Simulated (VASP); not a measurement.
# Ga15GeP16 (a cell with a defect) in VASP: relaxation of the atoms with PBE

Aim: the relaxation of the atoms of Ga15GeP16 (a cell with a defect) with PBE.

Program: VASP 6.6.1. These are calculated values, not measurements. Logs are shortened: lines on timing, memory, paths and dates and some standing lists are left out, and cuts for length are marked.

## 1. The cell of the first run

The cell holds a defect, 32 atoms: a = 9.442 Å, b = 9.442 Å, c = 9.442 Å, α = 109.47°, β = 109.47°, γ = 109.47°.

## 2. Relaxation of the atoms, PBE

Input file INCAR:

```
SYSTEM = Ga15GeP16
ALGO = Normal
EDIFF = 1E-7
EDIFFG = -0.03
ENCUT = 450
GGA = PE
GGA_COMPAT = .FALSE.
IBRION = 2
ISIF = 2
ISMEAR = 0
LASPH = .TRUE.
LCHARG = .FALSE.
LREAL = Auto
LWAVE = .FALSE.
NELECT = 288.0
NELM = 120
NELMIN = 4
NSW = 100
PREC = Accurate
SIGMA = 0.01
```

Input file KPOINTS:

```
Automatic mesh
0
Gamma
  1 1 1
  0.25 0.25 0.25
```

Input file POSCAR:

```
Ga15GeP16
1.0
   -5.4516250000      5.4516250000     -5.4516250000
    5.4516250000      5.4516250000      5.4516250000
    5.4516250000     -5.4516250000     -5.4516250000
Ga Ge P
15 1 16
Direct
    0.0000000000      0.0000000000      0.0000000000
    0.0000000000      0.2500000000      0.7500000000
    0.0000000000      0.5000000000      0.5000000000
    0.0000000000      0.7500000000      0.2500000000
    0.2500000000      0.0000000000      0.7500000000
    0.2500000000      0.2500000000      0.5000000000
    0.2500000000      0.7500000000      0.0000000000
    0.5000000000      0.0000000000      0.5000000000
    0.5000000000      0.2500000000      0.2500000000
    0.5000000000      0.5000000000      0.0000000000
    0.5000000000      0.7500000000      0.7500000000
    0.7500000000      0.0000000000      0.2500000000
    0.7500000000      0.2500000000      0.0000000000
    0.7500000000      0.5000000000      0.7500000000
    0.7500000000      0.7500000000      0.5000000000
    0.2500000000      0.5000000000      0.2500000000
    0.0000000000      0.0000000000      0.7500000000
    0.0000000000      0.2500000000      0.5000000000
    0.0000000000      0.5000000000      0.2500000000
    0.0000000000      0.7500000000      0.0000000000
    0.2500000000      0.0000000000      0.5000000000
    0.2500000000      0.2500000000      0.2500000000
    0.2500000000      0.5000000000      0.0000000000
    0.2500000000      0.7500000000      0.7500000000
    0.5000000000      0.0000000000      0.2500000000
    0.5000000000      0.2500000000      0.0000000000
    0.5000000000      0.5000000000      0.7500000000
    0.5000000000      0.7500000000      0.5000000000
    0.7500000000      0.0000000000      0.0000000000
    0.7500000000      0.2500000000      0.7500000000
    0.7500000000      0.5000000000      0.5000000000
    0.7500000000      0.7500000000      0.2500000000
```

Potentials or basis: VASP PAW PBE potentials, release 64 (Ga_d, Ge_d, P).

Started as:

```sh
$ cat potpaw_PBE.64/Ga_d/POTCAR potpaw_PBE.64/Ge_d/POTCAR potpaw_PBE.64/P/POTCAR > POTCAR
$ mpirun -np 1 vasp_std > vasp.out
```

OUTCAR:

```text
SYSTEM = Ga15GeP16
   EDIFF = 1E-7
   EDIFFG = -0.03
   ENCUT = 450
   GGA = PE
   IBRION = 2
   ISIF = 2
   ISMEAR = 0
   LASPH = .TRUE.
   LREAL = Auto
   NELECT = 288.0
   NELM = 120
   NELMIN = 4
   NSW = 100
   PREC = Accurate

 ion  position               nearest neighbor table
   1  0.000  0.000  0.000-  17 2.36  20 2.36  22 2.36  29 2.36
   2  0.000  0.250  0.750-  17 2.36  18 2.36  23 2.36  30 2.36
   3  0.000  0.500  0.500-  18 2.36  19 2.36  24 2.36  31 2.36
   4  0.000  0.750  0.250-  19 2.36  20 2.36  21 2.36  32 2.36
   5  0.250  0.000  0.750-  17 2.36  21 2.36  24 2.36  26 2.36
   6  0.250  0.250  0.500-  18 2.36  21 2.36  22 2.36  27 2.36
[... 24 lines left out ...]
  31  0.750  0.500  0.500-   3 2.36   9 2.36  14 2.36  15 2.36
  32  0.750  0.750  0.250-   4 2.36  10 2.36  12 2.36  15 2.36

  LATTYP: Found a body centered cubic cell.
 ALAT       =    10.9032500000

  Lattice vectors:

 A1 = (  -5.4516250000,   5.4516250000,  -5.4516250000)
 A2 = (   5.4516250000,   5.4516250000,   5.4516250000)
 A3 = (   5.4516250000,  -5.4516250000,  -5.4516250000)

Analysis of symmetry for initial positions (statically):
=====================================================================
 Subroutine PRICEL returns:
 Original cell was already a primitive cell.

 Routine SETGRP: Setting up the symmetry group for a
 body centered cubic supercell.

 Subroutine GETGRP returns: Found 24 space group operations
 (whereof  2 operations were pure point group operations)
 out of a pool of 48 trial point group operations.

The static configuration has the point symmetry C_1h.
 The point group associated with its full space group is T_d .

Analysis of symmetry for dynamics (positions and initial velocities):
=====================================================================
 Subroutine PRICEL returns:
 Original cell was already a primitive cell.

 Routine SETGRP: Setting up the symmetry group for a
 body centered cubic supercell.

 Subroutine GETGRP returns: Found 24 space group operations
 (whereof  2 operations were pure point group operations)
 out of a pool of 48 trial point group operations.

The dynamic configuration has the point symmetry C_1h.
 The point group associated with its full space group is T_d .

 Subroutine INISYM returns: Found 24 space group operations
[... 138 lines left out ...]
   NFREE  =      1    steps in history (QN), initial steepest desc. (CG)
   ISIF   =      2    stress and relaxation
   ISYM   =      2    0-nonsym 1-usesym 2-fastsym
   POTIM  = 0.5000    time-step for ionic-motion
   TEBEG  =    0.0;   TEEND  =   0.0 temperature during run
   PSTRESS=    0.0 pullay stress
   NELECT =     288.0000    total number of electrons
   NUPDOWN=      -1.0000    fix difference up-down
   EMIN   =  10.00;   EMAX   =-10.00  energy-range for DOS
   EFERMI =   0.00;   METHOD = LEGACY
   ISMEAR =     0;   SIGMA  =   0.01  broadening in eV -4-tet -1-fermi 0-gaus
   EFERMI_NEDOS =   21; number of points for ismear=-14 and -15
   IALGO  =     38    algorithm
   IMIX   =      4    mixing-type and parameters
     AMIX     =   0.40;   BMIX     =  1.00
     AMIX_MAG =   1.60;   BMIX_MAG =  1.00
  volume/ion in A,a.u.               =      20.25       136.67
  Fermi-wavevector in a.u.,A,eV,Ry     =   1.249280  2.360796 21.234610  1.560700
  Thomas-Fermi vector in A             =   2.383328
   LORBIT       =      0    0 simple, 1 ext, 2 COOP (PROOUT), +10 PAW based schemes
   GGA     = PE    functional components
   LHFCALC =     F    Hartree Fock is set to
   AEXX    =    0.0000 exact exchange contribution
   IVDW    =     0    specifies the selected vdW correction
   LEPSILON=     F    determine dielectric tensor
   LRPA    =     F    only Hartree local field effects (RPA)
 conjugate gradient relaxation of ions
 non-spin polarized calculation
 Gauss-broadening in eV      SIGMA  =   0.01
  energy-cutoff  :      450.00
  volume of cell :      648.09
 maximum number of plane-waves:     14060
 NGX is ok and might be reduce to    70
   NGX = 33   NGY = 33   NGZ = 33

--------------------------------------- Ionic step        1  -------------------------------------------

 number of electron     287.9999744 magnetization

 Free energy of the ion-electron system (eV)
  ---------------------------------------------------
  ext. energy  EPLUGINS =         0.00000000
  ---------------------------------------------------
  free energy    TOTEN  =      -149.87154279 eV

  energy without entropy =     -149.87154279  energy(sigma->0) =     -149.87154279

------------------------ aborting loop because EDIFF is reached ----------------------------------------

  FORCE on cell =-STRESS in cart. coord.  units (eV):
  Direction    XX          YY          ZZ          XY          YZ          ZX
  --------------------------------------------------------------------------------------
  -------------------------------------------------------------------------------------
  Total        1.0089644      1.0089644      1.0089644      0.0000000      0.0000000     -0.0000000
  in kB        2.4942991      2.4942991      2.4942991      0.0000000      0.0000000     -0.0000000
  external PRESSURE =       2.4942991 kB  Pullay stress =       0.0000000 kB
[... 383 lines left out ...]
--------------------------------------- Ionic step        7  -------------------------------------------

 number of electron     287.9999966 magnetization

 Free energy of the ion-electron system (eV)
  ---------------------------------------------------
  ext. energy  EPLUGINS =         0.00000000
  ---------------------------------------------------
  free energy    TOTEN  =      -149.92437340 eV

  energy without entropy =     -149.92437340  energy(sigma->0) =     -149.92437340

 E-fermi :   4.1513     XC(G=0):  -9.7868

 val. band max:        4.0867270671   @ k =   0.2500   0.2500   0.2500
 cond. band min:       6.2331228606   @ k =   0.2500   0.2500   0.2500
 fundamental gap:      2.1463957935
 Fermi energy:         4.1513268743

 k-point     1 :       0.2500    0.2500    0.2500
  band No.  band energies     occupation
      1     -20.2237      2.00000
      2     -20.2237      2.00000
      3     -20.2237      2.00000
      4     -20.1949      2.00000
      5     -20.1949      2.00000
      6      -9.9322      2.00000
[... 148 lines left out ...]
    155       7.1929      0.00000
    156       7.1929      0.00000
 [bands above 156 left out]

------------------------ aborting loop because EDIFF is reached ----------------------------------------

  FORCE on cell =-STRESS in cart. coord.  units (eV):
  Direction    XX          YY          ZZ          XY          YZ          ZX
  --------------------------------------------------------------------------------------
  -------------------------------------------------------------------------------------
  Total        1.2272584      1.2272584      1.2272584     -0.0000000     -0.0000000     -0.0000000
  in kB        3.0339519      3.0339519      3.0339519     -0.0000000     -0.0000000     -0.0000000
  external PRESSURE =       3.0339519 kB  Pullay stress =       0.0000000 kB
[... 47 lines left out ...]
  FREE ENERGIE OF THE ION-ELECTRON SYSTEM (eV)
  ---------------------------------------------------
  free  energy   TOTEN  =      -149.9243733987 eV

  energy  without entropy=     -149.9243733987  energy(sigma->0) =     -149.92437340

 reached required accuracy - stopping structural energy minimisation
```

CONTCAR:

```text
Ga15GeP16
   1.00000000000000
    -5.4516249999999999    5.4516249999999999   -5.4516249999999999
     5.4516249999999999    5.4516249999999999    5.4516249999999999
     5.4516249999999999   -5.4516249999999999   -5.4516249999999999
  Ga              Ge              P
    15     1    16
Direct
     0.9968239770415841    0.9986837351472770    0.9968239770415841
     0.9968239770415841    0.2468239770415841    0.7486837351472770
     0.0018597581056930    0.5000000000000000    0.5031760229584159
     0.0018597581056930    0.7531760229584159    0.2500000000000000
     0.2500000000000000    0.0000000000000000    0.7500000000000000
     0.2500000000000000    0.2518597581056930    0.5031760229584159
[... 24 lines left out ...]
     0.7510713326801585    0.5000000000000000    0.5001196311529654
     0.7510713326801585    0.7501196311529653    0.2500000000000000

  0.00000000E+00  0.00000000E+00  0.00000000E+00
  0.00000000E+00  0.00000000E+00  0.00000000E+00
  0.00000000E+00  0.00000000E+00  0.00000000E+00
  0.00000000E+00  0.00000000E+00  0.00000000E+00
  0.00000000E+00  0.00000000E+00  0.00000000E+00
  0.00000000E+00  0.00000000E+00  0.00000000E+00
[... 24 lines left out ...]
  0.00000000E+00  0.00000000E+00  0.00000000E+00
  0.00000000E+00  0.00000000E+00  0.00000000E+00
```

Run time: 34 min. Hardware: 1 thread of AMD EPYC 7R13 (Zen 3), shared host; peak memory 0.78 GiB.

Results:

| Property | Result |
| --- | --- |
| Free energy | -149.9244 eV |
| Energy gained by relaxing | 1.7 meV/atom |
| Ionic steps | 7 |
| Largest force after relaxing | 0.027 eV/Å |

Forces in eV/Å, atoms in the order of the input:
```
Ga   0.010  0.010 -0.002
Ga   0.010  0.002 -0.010
Ga  -0.010  0.010  0.002
Ga  -0.010 -0.002 -0.010
Ga   0.000  0.000  0.000
Ga  -0.002  0.010  0.010
Ga  -0.002 -0.010 -0.010
Ga  -0.010 -0.010 -0.002
Ga   0.010 -0.002  0.010
Ga   0.010 -0.010  0.002
Ga  -0.010  0.002  0.010
Ga   0.000  0.000  0.000
Ga   0.002  0.010 -0.010
Ga   0.000  0.000  0.000
Ga   0.002 -0.010  0.010
Ge   0.000  0.000  0.000
P   -0.001 -0.009  0.009
P    0.009 -0.001 -0.009
P   -0.015  0.015 -0.015
P    0.009  0.009  0.001
P    0.001  0.009  0.009
P    0.015  0.015  0.015
P    0.015 -0.015 -0.015
P    0.001 -0.009 -0.009
P    0.009  0.001  0.009
P   -0.001  0.009 -0.009
P    0.009 -0.009 -0.001
P   -0.015 -0.015  0.015
P   -0.009 -0.001  0.009
P   -0.009 -0.009  0.001
P   -0.009  0.009 -0.001
P   -0.009  0.001 -0.009
```

The path:
```tsv
step	energy change (eV)	largest force (eV/Å)	pressure (GPa)
1	0.0000	0.2985	0.25
2	-0.0415	0.0840	0.29
3	-0.0433	0.0887	0.29
4	-0.0477	0.0448	0.30
5	-0.0497	0.0659	0.30
6	-0.0524	0.0308	0.30
7	-0.0528	0.0265	0.30
```

Final structure:
```
Ga Ge P
1.0
    -5.45162    5.45162   -5.45162
     5.45162    5.45162    5.45162
     5.45162   -5.45162   -5.45162
Ga Ge P
15 1 16
Cartesian
  5.4444 5.4444 -5.4242
  -0.0072 2.6984 -8.1703
  5.4588 -0.0072 -0.0275
  5.4588 2.7533 2.7330
  2.7258 -2.7258 -5.4516
  2.7533 -0.0072 -2.7330
  2.7533 5.4588 2.7330
  0.0072 0.0072 -5.4242
  -0.0072 2.7533 -2.7330
  -0.0072 5.4588 -0.0275
  5.4588 2.6984 -2.7330
  -2.7258 2.7258 -5.4516
  2.6984 -0.0072 -8.1703
  2.7258 2.7258 -5.4516
  2.6984 5.4588 -2.7330
  2.7258 2.7258 0.0000
  4.0822 6.8093 -4.0835
  -1.3577 4.0822 -6.8197
  4.0832 1.3684 1.3574
  4.0939 4.0939 -6.8080
  1.3694 -1.3577 -4.0835
  1.3684 1.3684 -1.3574
  1.3684 4.0832 1.3574
  6.8210 1.3577 -1.3681
  -1.3577 1.3694 -4.0835
  4.0822 -1.3577 -6.8197
  4.0939 1.3577 -4.0952
  4.0832 4.0832 -1.3574
  6.8093 4.0822 -4.0835
  1.3577 1.3577 -6.8080
  1.3577 4.0939 -4.0952
  1.3577 6.8210 -1.3681
```

Levels at points of the mesh, in eV from the Fermi level:
| k point | band 140 | band 141 | band 142 | band 143 | band 144 | band 145 | band 146 | band 147 | band 148 | band 149 |
| --- | --- | --- | --- | --- | --- | --- | --- | --- | --- | --- |
| (0.25, 0.25, 0.25) | -0.08 | -0.08 | -0.06 | -0.06 | -0.06 | 2.08 | 2.62 | 2.62 | 2.62 | 2.84 |

Caveat: the k points lie up to 0.81 Å⁻¹ apart, too coarse for converged energies, forces and pressures; the cell carries a net charge on a neutralising background, which shifts energy and pressure; the cell is charged against a uniform background, so pressure and absolute levels hang on convention.
